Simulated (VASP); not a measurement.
# WSeS in VASP: further runs

WSeS is run at these levels: PBEsol; tasks: single point, relaxation of cell and atoms.

All numbers are computed with VASP 6.6.1; they aren't measurements. Logs are shortened: lines on timing, memory, paths and dates and some standing lists are left out, and cuts for length are marked.

### Step 1. The cell of the first run

The cell holds a slab with vacuum, 6 atoms: a = 3.206 Å, b = 3.206 Å, c = 22.545 Å, α = 90.00°, β = 90.00°, γ = 120.00°.

### Step 2. Single point, PBEsol

Contents of INCAR:

```
SYSTEM = WSeS
PREC = Accurate
ENCUT = 520
EDIFF = 1E-7
ISMEAR = 0
SIGMA = 0.02
LREAL = .FALSE.
LASPH = .TRUE.
NELM = 100
ALGO = Normal
ISIF = 2
LWAVE = .FALSE.
LCHARG = .FALSE.
GGA = PS
NBANDS = 35
```

Contents of KPOINTS:

```
Automatic mesh
0
G
  12 12 2
  0 0 0
```

Contents of POSCAR:

```
WSeS
1.0
    3.2057365075      0.0000000000      0.0000000000
   -1.6028682538      2.7762492533      0.0000000000
    0.0000000000      0.0000000000     22.5446367648
W Se S
2 2 2
Direct
    0.0000000000      0.0000000000      0.1575185802
    0.3333333333      0.6666666667      0.4443479794
    0.0000000000      0.0000000000      0.5196480228
    0.0000000000      0.0000000000      0.3689651648
    0.3333333333      0.6666666667      0.0889860600
    0.3333333333      0.6666666667      0.2261381828
```

Potentials or basis: VASP PAW PBE potentials, release 64 (W_sv, Se, S).

Launch:

```console
cat potpaw_PBE.64/W_sv/POTCAR potpaw_PBE.64/Se/POTCAR potpaw_PBE.64/S/POTCAR > POTCAR
mpirun -np 1 vasp_std > vasp.out
```

OUTCAR:

```text
SYSTEM = WSeS
   PREC = Accurate
   ENCUT = 520
   EDIFF = 1E-7
   ISMEAR = 0
   LREAL = .FALSE.
   LASPH = .TRUE.
   NELM = 100
   ISIF = 2
   GGA = PS

 ion  position               nearest neighbor table
   1  0.000  0.000  0.158-   5 2.41   5 2.41   5 2.41   6 2.41   6 2.41   6 2.41
   2  0.333  0.667  0.444-   3 2.51   3 2.51   3 2.51   4 2.51   4 2.51   4 2.51
   3  0.000  0.000  0.520-   2 2.51   2 2.51   2 2.51
   4  0.000  0.000  0.369-   2 2.51   2 2.51   2 2.51
   5  0.333  0.667  0.089-   1 2.41   1 2.41   1 2.41
   6  0.333  0.667  0.226-   1 2.41   1 2.41   1 2.41

  LATTYP: Found a hexagonal cell.
 ALAT       =     3.2057365075
 C/A-ratio  =     7.0325919526

  Lattice vectors:

 A1 = (   3.2057365075,   0.0000000000,   0.0000000000)
 A2 = (  -1.6028682538,   2.7762492533,   0.0000000000)
 A3 = (   0.0000000000,   0.0000000000,  22.5446367648)

Analysis of symmetry for initial positions (statically):
=====================================================================
 Subroutine PRICEL returns:
 Original cell was already a primitive cell.

 Routine SETGRP: Setting up the symmetry group for a
 hexagonal supercell.

 Subroutine GETGRP returns: Found  6 space group operations
 (whereof  6 operations were pure point group operations)
 out of a pool of 24 trial point group operations.

The static configuration has the point symmetry C_3v.

Analysis of symmetry for dynamics (positions and initial velocities):
=====================================================================
 Subroutine PRICEL returns:
 Original cell was already a primitive cell.

 Routine SETGRP: Setting up the symmetry group for a
 hexagonal supercell.

 Subroutine GETGRP returns: Found  6 space group operations
 (whereof  6 operations were pure point group operations)
 out of a pool of 24 trial point group operations.

The dynamic configuration has the point symmetry C_3v.

 Subroutine INISYM returns: Found  6 space group operations
 (whereof  6 operations are pure point group operations),
 and found     1 'primitive' translations

----------------------------------------------------------------------------------------

                                     Primitive cell

  volume of cell :     200.6455

  direct lattice vectors                    reciprocal lattice vectors
     3.205736508  0.000000000  0.000000000     0.311940797  0.180099103  0.000000000
    -1.602868254  2.776249253  0.000000000     0.000000000  0.360198206  0.000000000
     0.000000000  0.000000000 22.544636765     0.000000000  0.000000000  0.044356448

  length of vectors
     3.205736508  3.205736507 22.544636765     0.360198206  0.360198206  0.044356448

  position of ions in fractional coordinates (direct lattice)
     0.000000000  0.000000000  0.157518580
     0.333333333  0.666666667  0.444347979
     0.000000000  0.000000000  0.519648023
     0.000000000  0.000000000  0.368965165
     0.333333333  0.666666667  0.088986060
     0.333333333  0.666666667  0.226138183

  ion indices of the primitive-cell ions
   primitive index   ion index
                 1           1
                 2           2
                 3           3
                 4           4
                 5           5
                 6           6

----------------------------------------------------------------------------------------

 KPOINTS: Automatic mesh

Automatic generation of k-mesh.
 Grid dimensions read from file:
 generate k-points for:   12   12    2

 Generating k-lattice:

  Cartesian coordinates                     Fractional coordinates (reciprocal lattice)
     0.025995066  0.015008259  0.000000000     0.083333333  0.000000000  0.000000000
     0.000000000  0.030016517  0.000000000     0.000000000  0.083333333  0.000000000
     0.000000000  0.000000000  0.022178224     0.000000000  0.000000000  0.500000000

  Length of vectors
     0.030016517  0.030016517  0.022178224

  Shift w.r.t. Gamma in fractional coordinates (k-lattice)
     0.000000000  0.000000000  0.000000000

 Subroutine IBZKPT returns following result:
 ===========================================

 Found     38 irreducible k-points:

 Following reciprocal coordinates:
            Coordinates               Weight
  0.000000  0.000000  0.000000      1.000000
  0.083333 -0.000000  0.000000      6.000000
  0.166667  0.000000  0.000000      6.000000
  0.250000  0.000000  0.000000      6.000000
  0.333333 -0.000000  0.000000      6.000000
  0.416667 -0.000000  0.000000      6.000000
[... 16 lines left out ...]
  0.250000  0.000000  0.500000      6.000000
  0.333333 -0.000000  0.500000      6.000000
 [... further k-points ...]
   k-points           NKPTS =     38   k-points in BZ     NKDIM =     38   number of bands    NBANDS=     35
   number of dos      NEDOS =    301   number of ions     NIONS =      6
   total plane-waves  NPLWV =  96768
   dimension x,y,z NGX =    24 NGY =   24 NGZ =  168
   dimension x,y,z NGXF=    48 NGYF=   48 NGZF=  336
   ions per type =               2   2   2
   NGX,Y,Z   is equivalent  to a cutoff of  12.45, 12.45, 12.39 a.u.
   NGXF,Y,Z  is equivalent  to a cutoff of  24.89, 24.89, 24.78 a.u.
 SYSTEM =  WSeS
   PREC   = accura    normal or accurate (medium, high low for compatibility)
   ISTART =      0    job   : 0-new  1-cont  2-samecut
   ICHARG =      2    charge: 1-file 2-atom 10-const
   ISPIN  =      1    spin polarized calculation?
   LNONCOLLINEAR =      F non collinear calculations
   LSORBIT =      F    spin-orbit coupling
   LASPH  =      T    aspherical Exc in radial PAW
   ENCUT  =  520.0 eV  38.22 Ry    6.18 a.u.   5.96  5.96 41.92*2*pi/ulx,y,z
   NELM   =    100;   NELMIN=  2; NELMDL= -5     # of ELM steps
   EDIFF  = 0.1E-06   stopping-criterion for ELM
   LREAL  =      F    real-space projection
   EDIFFG = 0.1E-05   stopping-criterion for IOM
   NSW    =      0    number of steps for IOM
   IBRION =     -1    ionic relax: 0-MD 1-quasi-New 2-CG
   NFREE  =      0    steps in history (QN), initial steepest desc. (CG)
   ISIF   =      2    stress and relaxation
   ISYM   =      2    0-nonsym 1-usesym 2-fastsym
   POTIM  = 0.5000    time-step for ionic-motion
   TEBEG  =    0.0;   TEEND  =   0.0 temperature during run
   PSTRESS=    0.0 pullay stress
   NELECT =      52.0000    total number of electrons
   NUPDOWN=      -1.0000    fix difference up-down
   EMIN   =  10.00;   EMAX   =-10.00  energy-range for DOS
   EFERMI =   0.00;   METHOD = LEGACY
   ISMEAR =     0;   SIGMA  =   0.02  broadening in eV -4-tet -1-fermi 0-gaus
   EFERMI_NEDOS =   21; number of points for ismear=-14 and -15
   IALGO  =     38    algorithm
   IMIX   =      4    mixing-type and parameters
     AMIX     =   0.40;   BMIX     =  1.00
     AMIX_MAG =   1.60;   BMIX_MAG =  1.00
  volume/ion in A,a.u.               =      33.44       225.67
  Fermi-wavevector in a.u.,A,eV,Ry     =   1.043757  1.972415 14.822580  1.089429
  Thomas-Fermi vector in A             =   2.178480
   LORBIT       =      0    0 simple, 1 ext, 2 COOP (PROOUT), +10 PAW based schemes
   GGA     = PS    functional components
   LHFCALC =     F    Hartree Fock is set to
   AEXX    =    0.0000 exact exchange contribution
   IVDW    =     0    specifies the selected vdW correction
   LEPSILON=     F    determine dielectric tensor
   LRPA    =     F    only Hartree local field effects (RPA)
 non-spin polarized calculation
 Gauss-broadening in eV      SIGMA  =   0.02
  energy-cutoff  :      520.00
  volume of cell :      200.65
 maximum number of plane-waves:      5460
 NGX is ok and might be reduce to    24
   NGX = 11   NGY = 11   NGZ = 83

 number of electron      52.0000005 magnetization

 Free energy of the ion-electron system (eV)
  ---------------------------------------------------
  ext. energy  EPLUGINS =         0.00000000
  ---------------------------------------------------
  free energy    TOTEN  =       -48.44535683 eV

  energy without entropy =      -48.44535683  energy(sigma->0) =      -48.44535683

 E-fermi :   1.7166     XC(G=0):  -6.6496

 val. band max:        1.5171059259   @ k =   0.3333   0.3333   0.5000
 cond. band min:       2.5313853134   @ k =   0.3333   0.3333   0.0000
 fundamental gap:      1.0142793875
 Fermi energy:         1.7165745508

 k-point     1 :       0.0000    0.0000    0.0000
  band No.  band energies     occupation
      1     -73.1042      2.00000
      2     -72.3462      2.00000
      3     -37.3361      2.00000
      4     -37.2091      2.00000
      5     -37.2091      2.00000
      6     -36.6612      2.00000
[... 27 lines left out ...]
     34       4.9182      0.00000
     35       5.8778      0.00000

 k-point     2 :       0.0833   -0.0000    0.0000
  band No.  band energies     occupation
      1     -73.1032      2.00000
      2     -72.3452      2.00000
      3     -37.3322      2.00000
      4     -37.2306      2.00000
      5     -37.2141      2.00000
      6     -36.6572      2.00000
[... 27 lines left out ...]
     34       4.9641      0.00000
     35       6.2304      0.00000

 k-point     3 :       0.1667    0.0000    0.0000
  band No.  band energies     occupation
      1     -73.1004      2.00000
      2     -72.3424      2.00000
      3     -37.3217      2.00000
      4     -37.2888      2.00000
      5     -37.2277      2.00000
      6     -36.6462      2.00000
[... 27 lines left out ...]
     34       5.3722      0.00000
     35       6.6933      0.00000
[... 723 lines left out ...]
 k-point    23 :       0.2500    0.0000    0.5000
  band No.  band energies     occupation
      1     -73.0966      2.00000
      2     -72.3386      2.00000
      3     -37.3674      2.00000
      4     -37.3073      2.00000
      5     -37.2462      2.00000
      6     -36.6311      2.00000
[... 27 lines left out ...]
     34       5.7534      0.00000
     35       7.2917      0.00000

 k-point    24 :       0.3333   -0.0000    0.5000
  band No.  band energies     occupation
      1     -73.0928      2.00000
      2     -72.3348      2.00000
      3     -37.4449      2.00000
      4     -37.2929      2.00000
      5     -37.2647      2.00000
      6     -36.6698      2.00000
[... 27 lines left out ...]
     34       5.9970      0.00000
     35       7.3837      0.00000

 [... further k-points ...]

------------------------ aborting loop because EDIFF is reached ----------------------------------------

  FORCE on cell =-STRESS in cart. coord.  units (eV):
  Direction    XX          YY          ZZ          XY          YZ          ZX
  --------------------------------------------------------------------------------------
  -------------------------------------------------------------------------------------
  Total        0.1928189      0.1928189      0.2670426     -0.0000000      0.0000000      0.0000000
  in kB        1.5396805      1.5396805      2.1323654     -0.0000000      0.0000000      0.0000000
  external PRESSURE =       1.7372421 kB  Pullay stress =       0.0000000 kB

 VOLUME and BASIS-vectors are now :
 -----------------------------------------------------------------------------
  energy-cutoff  :      520.00
  volume of cell :      200.65
      direct lattice vectors                 reciprocal lattice vectors
     3.205736508  0.000000000  0.000000000     0.311940797  0.180099103  0.000000000
    -1.602868254  2.776249253  0.000000000     0.000000000  0.360198206  0.000000000
     0.000000000  0.000000000 22.544636765     0.000000000  0.000000000  0.044356448

 POSITION                                       TOTAL-FORCE (eV/Angst)
 -----------------------------------------------------------------------------------
      0.00000      0.00000      3.55120        -0.000000      0.000000      0.000400
     -0.00000      1.85083     10.01766         0.000000     -0.000000      0.000003
      0.00000      0.00000     11.71528        -0.000000      0.000000      0.066916
      0.00000      0.00000      8.31819        -0.000000      0.000000     -0.064201
     -0.00000      1.85083      2.00616         0.000000      0.000000     -0.023956
     -0.00000      1.85083      5.09820         0.000000      0.000000      0.020838
 -----------------------------------------------------------------------------------
    total drift:                                0.000000     -0.000000     -0.000026

  FREE ENERGIE OF THE ION-ELECTRON SYSTEM (eV)
  ---------------------------------------------------
  free  energy   TOTEN  =       -48.4453568346 eV

  energy  without entropy=      -48.4453568346  energy(sigma->0) =      -48.44535683
```

Wall time 2.5 min (1 thread of Intel Xeon 6975P-C (Granite Rapids), shared host); peak memory 0.45 GiB.

What came out:

| Property | Result |
| --- | --- |
| Free energy | -48.4454 eV |
| Largest force | 0.067 eV/Å |
| Band gap on the k mesh | 1.01 eV, direct |

Forces in eV/Å, atoms in the order of the input:
```
W    0.000  0.000  0.000
W    0.000  0.000  0.000
Se   0.000  0.000  0.067
Se   0.000  0.000 -0.064
S    0.000  0.000 -0.024
S    0.000  0.000  0.021
```

Levels at points of the mesh, in eV from the valence-band top:
```
           k point  band 23  band 24  band 25  band 26  band 27  band 28  band 29  band 30
(0.00, 0.00, 0.00)    -0.97    -0.97    -0.79    -0.16     2.19     2.19     2.43     2.43
(0.50, 0.00, 0.00)    -2.01    -1.56    -1.09    -0.65     2.09     2.56     2.82     2.94
(0.00, 0.00, 0.50)    -0.97    -0.97    -0.79    -0.16     2.19     2.19     2.43     2.43
(0.50, 0.00, 0.50)    -2.01    -1.56    -1.09    -0.65     2.09     2.56     2.82     2.94
```

Caveat: the PAW data sets were made with another functional, which shifts forces and pressure a little; spin-orbit coupling is left out, which moves the levels of the heavy elements.

[end of part 1 of 2]
